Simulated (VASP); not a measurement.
# SbRh3 (Pm-3m) in VASP: further runs

Runs on SbRh3. Level: PBEsol. Tasks: single point, relaxation of cell and atoms.

Program: VASP 6.6.1. These are calculated values, not measurements. Logs are shortened: lines on timing, memory, paths and dates and some standing lists are left out, and cuts for length are marked.

### 1 The cell of the first run

It takes space group Pm-3m (No. 221, cubic). The conventional cell has a = 3.906 Å, b = 3.906 Å, c = 3.906 Å, α = 90.00°, β = 90.00°, γ = 90.00°. Within 3.6 Å of Sb (site symmetry m-3m) lie 12 Rh at 2.76 Å. Rh (site symmetry 4/mmm) has 4 Sb at 2.76 Å and 8 Rh at 2.76 Å within 3.6 Å.

### 2 Single point, PBEsol

File INCAR:

```
ALGO = Normal
EDIFF = 1E-7
ENCUT = 520
GGA = PS
ISIF = 2
ISMEAR = -1
LASPH = T
LCHARG = T
LELF = T
LREAL = F
LVHAR = T
LWAVE = F
NBANDS = 33
NELM = 100
PREC = Accurate
SIGMA = 0.05
```

File KPOINTS:

```
k-points
0
Gamma
  10 10 10
```

File POSCAR:

```
SbRh3
1.0
    3.9057323352      0.0000000000      0.0000000000
    0.0000000000      3.9057323352      0.0000000000
    0.0000000000      0.0000000000      3.9057323352
Sb Rh
1 3
Direct
    0.0000000000      0.0000000000      0.0000000000
    0.5000000000      0.5000000000      0.0000000000
    0.5000000000      0.0000000000      0.5000000000
    0.0000000000      0.5000000000      0.5000000000
```

Potentials or basis: VASP PAW PBE potentials, release 64 (Sb, Rh_pv).

Launch:

```bash
$ cat potpaw_PBE.64/Sb/POTCAR potpaw_PBE.64/Rh_pv/POTCAR > POTCAR
$ mpirun -np 1 vasp_std > vasp.out
```

OUTCAR:

```text
EDIFF = 1E-7
   ENCUT = 520
   GGA = PS
   ISIF = 2
   ISMEAR = -1
   LASPH = T
   LREAL = F
   NELM = 100
   PREC = Accurate

 ion  position               nearest neighbor table
   1  0.000  0.000  0.000-   2 2.76   3 2.76   4 2.76   3 2.76   4 2.76   2 2.76   4 2.76   4 2.76
                             2 2.76   3 2.76   3 2.76   2 2.76
   2  0.500  0.500  0.000-   1 2.76   3 2.76   4 2.76   3 2.76   4 2.76   1 2.76   3 2.76   3 2.76
                             1 2.76   4 2.76   4 2.76   1 2.76
   3  0.500  0.000  0.500-   1 2.76   2 2.76   4 2.76   1 2.76   2 2.76   2 2.76   4 2.76   2 2.76
                             1 2.76   4 2.76   1 2.76   4 2.76
   4  0.000  0.500  0.500-   1 2.76   2 2.76   3 2.76   1 2.76   2 2.76   1 2.76   3 2.76   1 2.76
                             2 2.76   3 2.76   2 2.76   3 2.76

  LATTYP: Found a simple cubic cell.
 ALAT       =     3.9057323352

  Lattice vectors:

 A1 = (   3.9057323352,   0.0000000000,   0.0000000000)
 A2 = (   0.0000000000,   3.9057323352,   0.0000000000)
 A3 = (   0.0000000000,   0.0000000000,   3.9057323352)

Analysis of symmetry for initial positions (statically):
=====================================================================
 Subroutine PRICEL returns:
 Original cell was already a primitive cell.

 Routine SETGRP: Setting up the symmetry group for a
 simple cubic supercell.

 Subroutine GETGRP returns: Found 48 space group operations
 (whereof 48 operations were pure point group operations)
 out of a pool of 48 trial point group operations.

The static configuration has the point symmetry O_h .

Analysis of symmetry for dynamics (positions and initial velocities):
=====================================================================
 Subroutine PRICEL returns:
 Original cell was already a primitive cell.

 Routine SETGRP: Setting up the symmetry group for a
 simple cubic supercell.

 Subroutine GETGRP returns: Found 48 space group operations
 (whereof 48 operations were pure point group operations)
 out of a pool of 48 trial point group operations.

The dynamic configuration has the point symmetry O_h .

 Subroutine INISYM returns: Found 48 space group operations
 (whereof 48 operations are pure point group operations),
 and found     1 'primitive' translations

----------------------------------------------------------------------------------------

                                     Primitive cell

  volume of cell :      59.5810

  direct lattice vectors                    reciprocal lattice vectors
     3.905732335  0.000000000  0.000000000     0.256033930  0.000000000  0.000000000
     0.000000000  3.905732335  0.000000000     0.000000000  0.256033930  0.000000000
     0.000000000  0.000000000  3.905732335     0.000000000  0.000000000  0.256033930

  length of vectors
     3.905732335  3.905732335  3.905732335     0.256033930  0.256033930  0.256033930

  position of ions in fractional coordinates (direct lattice)
     0.000000000  0.000000000  0.000000000
     0.500000000  0.500000000  0.000000000
     0.500000000  0.000000000  0.500000000
     0.000000000  0.500000000  0.500000000

  ion indices of the primitive-cell ions
   primitive index   ion index
                 1           1
                 2           2
                 3           3
                 4           4

----------------------------------------------------------------------------------------

 KPOINTS: k-points

Automatic generation of k-mesh.
 Grid dimensions read from file:
 generate k-points for:   10   10   10

 Generating k-lattice:

  Cartesian coordinates                     Fractional coordinates (reciprocal lattice)
     0.025603393  0.000000000  0.000000000     0.100000000  0.000000000  0.000000000
     0.000000000  0.025603393  0.000000000     0.000000000  0.100000000  0.000000000
     0.000000000  0.000000000  0.025603393     0.000000000  0.000000000  0.100000000

  Length of vectors
     0.025603393  0.025603393  0.025603393

  Shift w.r.t. Gamma in fractional coordinates (k-lattice)
     0.000000000  0.000000000  0.000000000

 Subroutine IBZKPT returns following result:
 ===========================================

 Found     56 irreducible k-points:

 Following reciprocal coordinates:
            Coordinates               Weight
  0.000000  0.000000  0.000000      1.000000
  0.100000  0.000000  0.000000      6.000000
  0.200000  0.000000  0.000000      6.000000
  0.300000  0.000000  0.000000      6.000000
  0.400000  0.000000  0.000000      6.000000
  0.500000  0.000000  0.000000      3.000000
[... 16 lines left out ...]
  0.200000  0.100000  0.100000     24.000000
  0.300000  0.100000  0.100000     24.000000
 [... further k-points ...]
   k-points           NKPTS =     56   k-points in BZ     NKDIM =     56   number of bands    NBANDS=     33
   number of dos      NEDOS =    301   number of ions     NIONS =      4
   total plane-waves  NPLWV =  27000
   dimension x,y,z NGX =    30 NGY =   30 NGZ =   30
   dimension x,y,z NGXF=    60 NGYF=   60 NGZF=   60
   ions per type =               1   3
   NGX,Y,Z   is equivalent  to a cutoff of  12.77, 12.77, 12.77 a.u.
   NGXF,Y,Z  is equivalent  to a cutoff of  25.54, 25.54, 25.54 a.u.
 SYSTEM =  unknown system
   PREC   = accura    normal or accurate (medium, high low for compatibility)
   ISTART =      0    job   : 0-new  1-cont  2-samecut
   ICHARG =      2    charge: 1-file 2-atom 10-const
   ISPIN  =      1    spin polarized calculation?
   LNONCOLLINEAR =      F non collinear calculations
   LSORBIT =      F    spin-orbit coupling
   LASPH  =      T    aspherical Exc in radial PAW
   ENCUT  =  520.0 eV  38.22 Ry    6.18 a.u.   7.26  7.26  7.26*2*pi/ulx,y,z
   NELM   =    100;   NELMIN=  2; NELMDL= -5     # of ELM steps
   EDIFF  = 0.1E-06   stopping-criterion for ELM
   LREAL  =      F    real-space projection
   EDIFFG = 0.1E-05   stopping-criterion for IOM
   NSW    =      0    number of steps for IOM
   IBRION =     -1    ionic relax: 0-MD 1-quasi-New 2-CG
   NFREE  =      0    steps in history (QN), initial steepest desc. (CG)
   ISIF   =      2    stress and relaxation
   ISYM   =      2    0-nonsym 1-usesym 2-fastsym
   POTIM  = 0.5000    time-step for ionic-motion
   TEBEG  =    0.0;   TEEND  =   0.0 temperature during run
   PSTRESS=    0.0 pullay stress
   NELECT =      50.0000    total number of electrons
   NUPDOWN=      -1.0000    fix difference up-down
   EMIN   =  10.00;   EMAX   =-10.00  energy-range for DOS
   EFERMI =   0.00;   METHOD = LEGACY
   ISMEAR =    -1;   SIGMA  =   0.05  broadening in eV -4-tet -1-fermi 0-gaus
   EFERMI_NEDOS =   21; number of points for ismear=-14 and -15
   IALGO  =     38    algorithm
   IMIX   =      4    mixing-type and parameters
     AMIX     =   0.40;   BMIX     =  1.00
     AMIX_MAG =   1.60;   BMIX_MAG =  1.00
  volume/ion in A,a.u.               =      14.90       100.52
  Fermi-wavevector in a.u.,A,eV,Ry     =   1.544172  2.918062 32.442648  2.384467
  Thomas-Fermi vector in A             =   2.649731
   LORBIT       =      0    0 simple, 1 ext, 2 COOP (PROOUT), +10 PAW based schemes
   GGA     = PS    functional components
   LHFCALC =     F    Hartree Fock is set to
   AEXX    =    0.0000 exact exchange contribution
   IVDW    =     0    specifies the selected vdW correction
   LEPSILON=     F    determine dielectric tensor
   LRPA    =     F    only Hartree local field effects (RPA)
 non-spin polarized calculation
  energy-cutoff  :      520.00
  volume of cell :       59.58
 maximum number of plane-waves:      1628
 NGX is ok and might be reduce to    30
   NGX = 15   NGY = 15   NGZ = 15

 number of electron      50.0000008 magnetization

 Free energy of the ion-electron system (eV)
  ---------------------------------------------------
  ext. energy  EPLUGINS =         0.00000000
  ---------------------------------------------------
  free energy    TOTEN  =       -30.06770792 eV

  energy without entropy =      -30.04928673  energy(sigma->0) =      -30.05849733

 E-fermi :  12.1121     XC(G=0): -13.5397

 val. band max:       12.1055303649   @ k =   0.5000   0.4000   0.3000
 cond. band min:      12.1171650271   @ k =   0.3000   0.0000   0.0000
 fundamental gap:      0.0116346621
 Fermi energy:        12.1120598434

 k-point     1 :       0.0000    0.0000    0.0000
  band No.  band energies     occupation
      1     -34.1770      2.00000
      2     -34.1770      2.00000
      3     -34.1770      2.00000
      4     -33.9691      2.00000
      5     -33.9691      2.00000
      6     -33.9691      2.00000
[... 25 lines left out ...]
     32      20.7879      0.00000
     33      20.7879      0.00000

 k-point     2 :       0.1000    0.0000    0.0000
  band No.  band energies     occupation
      1     -34.1715      2.00000
      2     -34.1715      2.00000
      3     -34.1687      2.00000
      4     -33.9706      2.00000
      5     -33.9706      2.00000
      6     -33.9695      2.00000
[... 25 lines left out ...]
     32      20.8424      0.00000
     33      20.8424      0.00000

 k-point     3 :       0.2000    0.0000    0.0000
  band No.  band energies     occupation
      1     -34.1561      2.00000
      2     -34.1561      2.00000
      3     -34.1447      2.00000
      4     -33.9755      2.00000
      5     -33.9755      2.00000
      6     -33.9706      2.00000
[... 25 lines left out ...]
     32      20.6556      0.00000
     33      20.6556      0.00000

 k-point     4 :       0.3000    0.0000    0.0000
  band No.  band energies     occupation
      1     -34.1340      2.00000
      2     -34.1340      2.00000
      3     -34.1080      2.00000
      4     -33.9843      2.00000
      5     -33.9843      2.00000
      6     -33.9720      2.00000
[... 673 lines left out ...]
     32      19.9828      0.00000
     33      21.5108      0.00000

 k-point    23 :       0.2000    0.1000    0.1000
  band No.  band energies     occupation
      1     -34.1745      2.00000
      2     -34.1344      2.00000
      3     -34.1189      2.00000
      4     -33.9935      2.00000
      5     -33.9820      2.00000
      6     -33.9486      2.00000
[... 25 lines left out ...]
     32      20.1925      0.00000
     33      20.5049      0.00000

 k-point    24 :       0.3000    0.1000    0.1000
  band No.  band energies     occupation
      1     -34.1572      2.00000
      2     -34.1135      2.00000
      3     -34.0883      2.00000
      4     -34.0102      2.00000
      5     -33.9844      2.00000
      6     -33.9419      2.00000
[... 25 lines left out ...]
     32      20.1531      0.00000
     33      20.9794      0.00000

 [... further k-points ...]

------------------------ aborting loop because EDIFF is reached ----------------------------------------

  FORCE on cell =-STRESS in cart. coord.  units (eV):
  Direction    XX          YY          ZZ          XY          YZ          ZX
  --------------------------------------------------------------------------------------
  -------------------------------------------------------------------------------------
  Total       -0.0182273     -0.0182273     -0.0182273     -0.0000000     -0.0000000      0.0000000
  in kB       -0.4901456     -0.4901456     -0.4901456     -0.0000000     -0.0000000      0.0000000
  external PRESSURE =      -0.4901456 kB  Pullay stress =       0.0000000 kB

 VOLUME and BASIS-vectors are now :
 -----------------------------------------------------------------------------
  energy-cutoff  :      520.00
  volume of cell :       59.58
      direct lattice vectors                 reciprocal lattice vectors
     3.905732335  0.000000000  0.000000000     0.256033930  0.000000000  0.000000000
     0.000000000  3.905732335  0.000000000     0.000000000  0.256033930  0.000000000
     0.000000000  0.000000000  3.905732335     0.000000000  0.000000000  0.256033930

 POSITION                                       TOTAL-FORCE (eV/Angst)
 -----------------------------------------------------------------------------------
      0.00000      0.00000      0.00000         0.000000      0.000000      0.000000
      1.95287      1.95287      0.00000         0.000000      0.000000      0.000000
      1.95287      0.00000      1.95287         0.000000      0.000000      0.000000
      0.00000      1.95287      1.95287         0.000000      0.000000      0.000000
 -----------------------------------------------------------------------------------
    total drift:                                0.000000      0.000000     -0.000000

  FREE ENERGIE OF THE ION-ELECTRON SYSTEM (eV)
  ---------------------------------------------------
  free  energy   TOTEN  =       -30.0677079242 eV

  energy  without entropy=      -30.0492867323  energy(sigma->0) =      -30.05849733
```

Run time: 52 s. Hardware: 1 thread of AMD EPYC 9R45 (Zen 5), shared host; peak memory 0.2 GiB.

Results:

| Item | Value |
| --- | --- |
| Free energy | -30.0677 eV |
| Pressure | 0.0 GPa |
| Band gap on the k mesh | zero (bands 25 and 26 overlap by 1.48 eV) |

Levels at points of the mesh, in eV from the Fermi level:
```tsv
k point	band 22	band 23	band 24	band 25	band 26	band 27	band 28	band 29
(0.00, 0.00, 0.00)	-1.48	-0.13	-0.13	0.59	1.08	1.08	1.08	3.36
(0.50, 0.00, 0.00)	-1.42	-1.33	-1.12	-0.03	1.09	3.19	3.61	3.61
(0.50, 0.50, 0.00)	-1.60	-1.03	-1.01	-0.85	-0.81	1.79	1.79	5.26
(0.50, 0.50, 0.50)	-1.49	-1.07	-1.07	0.67	0.67	0.67	0.68	0.73
```

Caveat: the PAW data sets were made with another functional, which shifts forces and pressure a little; spin-orbit coupling is left out, which moves the levels of the heavy elements.

### 3 Relaxation of cell and atoms, PBEsol

This run uses another cell than the first one, of 15.16 Å³/atom.

File INCAR:

```
SYSTEM = SbRh3
PREC = Accurate
ENCUT = 600
EDIFF = 1E-6
ISMEAR = -1
SIGMA = 0.05
LREAL = .FALSE.
LASPH = .TRUE.
NELM = 80
ALGO = Normal
ISIF = 3
LWAVE = .FALSE.
LCHARG = .FALSE.
GGA = PS
IBRION = 2
NSW = 80
EDIFFG = -0.01
```

File KPOINTS:

```
Automatic mesh
0
G
  10 10 10
  0 0 0
```

File POSCAR:

```
SbRh3
1.0
    3.9288485000      0.0000000000      0.0000000000
    0.0000000000      3.9288485000      0.0000000000
    0.0000000000      0.0000000000      3.9288485000
Sb Rh
1 3
Direct
    0.0000000000      0.0000000000      0.0000000000
    0.5000000000      0.5000000000      0.0000000000
    0.5000000000      0.0000000000      0.5000000000
    0.0000000000      0.5000000000      0.5000000000
```

Potentials or basis: VASP PAW PBE potentials, release 64 (Sb, Rh_pv).

Launch:

```bash
$ cat potpaw_PBE.64/Sb/POTCAR potpaw_PBE.64/Rh_pv/POTCAR > POTCAR
$ mpirun -np 1 vasp_std > vasp.out
```

It took 1.9 min on 1 thread of AMD EPYC 9R45 (Zen 5), shared host; peak memory 0.23 GiB.

Results (log left out):

```
Free energy                           : -30.0699 eV
Relaxed volume                        : 14.89 Å³/atom
Relaxed cell                          : a = 3.905 Å, b = 3.905 Å, c = 3.905 Å, α = 90.00°, β = 90.00°, γ = 90.00°
Space group after relaxing (to 0.1 Å) : Pm-3m (No. 221)
Energy gained by relaxing             : 3.6 meV/atom
Ionic steps                           : 3
Pressure after relaxing               : -0.1 GPa
Band gap on the k mesh                : zero (bands 25 and 26 overlap by 1.48 eV)
```

The path:
```
step  energy change (eV)  largest force (eV/Å)  pressure (GPa)  volume (Å³)
   1              0.0000                0.0000           -4.13        60.65
   2              0.0546                0.0000           10.17        57.28
   3             -0.0144                0.0000           -0.06        59.56
```

Final structure:
```
Sb Rh
1.0
     3.90530    0.00000    0.00000
     0.00000    3.90530    0.00000
     0.00000    0.00000    3.90530
Sb Rh
1 3
Cartesian
  0.0000 0.0000 0.0000
  1.9527 1.9527 0.0000
  1.9527 0.0000 1.9527
  0.0000 1.9527 1.9527
```

Levels at points of the mesh, in eV from the Fermi level:
| k point | band 22 | band 23 | band 24 | band 25 | band 26 | band 27 | band 28 | band 29 |
| --- | --- | --- | --- | --- | --- | --- | --- | --- |
| (0.00, 0.00, 0.00) | -1.48 | -0.13 | -0.13 | 0.59 | 1.08 | 1.08 | 1.08 | 3.36 |
| (0.50, 0.00, 0.00) | -1.42 | -1.33 | -1.12 | -0.03 | 1.09 | 3.19 | 3.61 | 3.61 |
| (0.50, 0.50, 0.00) | -1.60 | -1.03 | -1.02 | -0.85 | -0.81 | 1.79 | 1.79 | 5.26 |
| (0.50, 0.50, 0.50) | -1.49 | -1.07 | -1.07 | 0.67 | 0.67 | 0.67 | 0.68 | 0.73 |

Caveat: the PAW data sets were made with another functional, which shifts forces and pressure a little; spin-orbit coupling is left out, which moves the levels of the heavy elements.
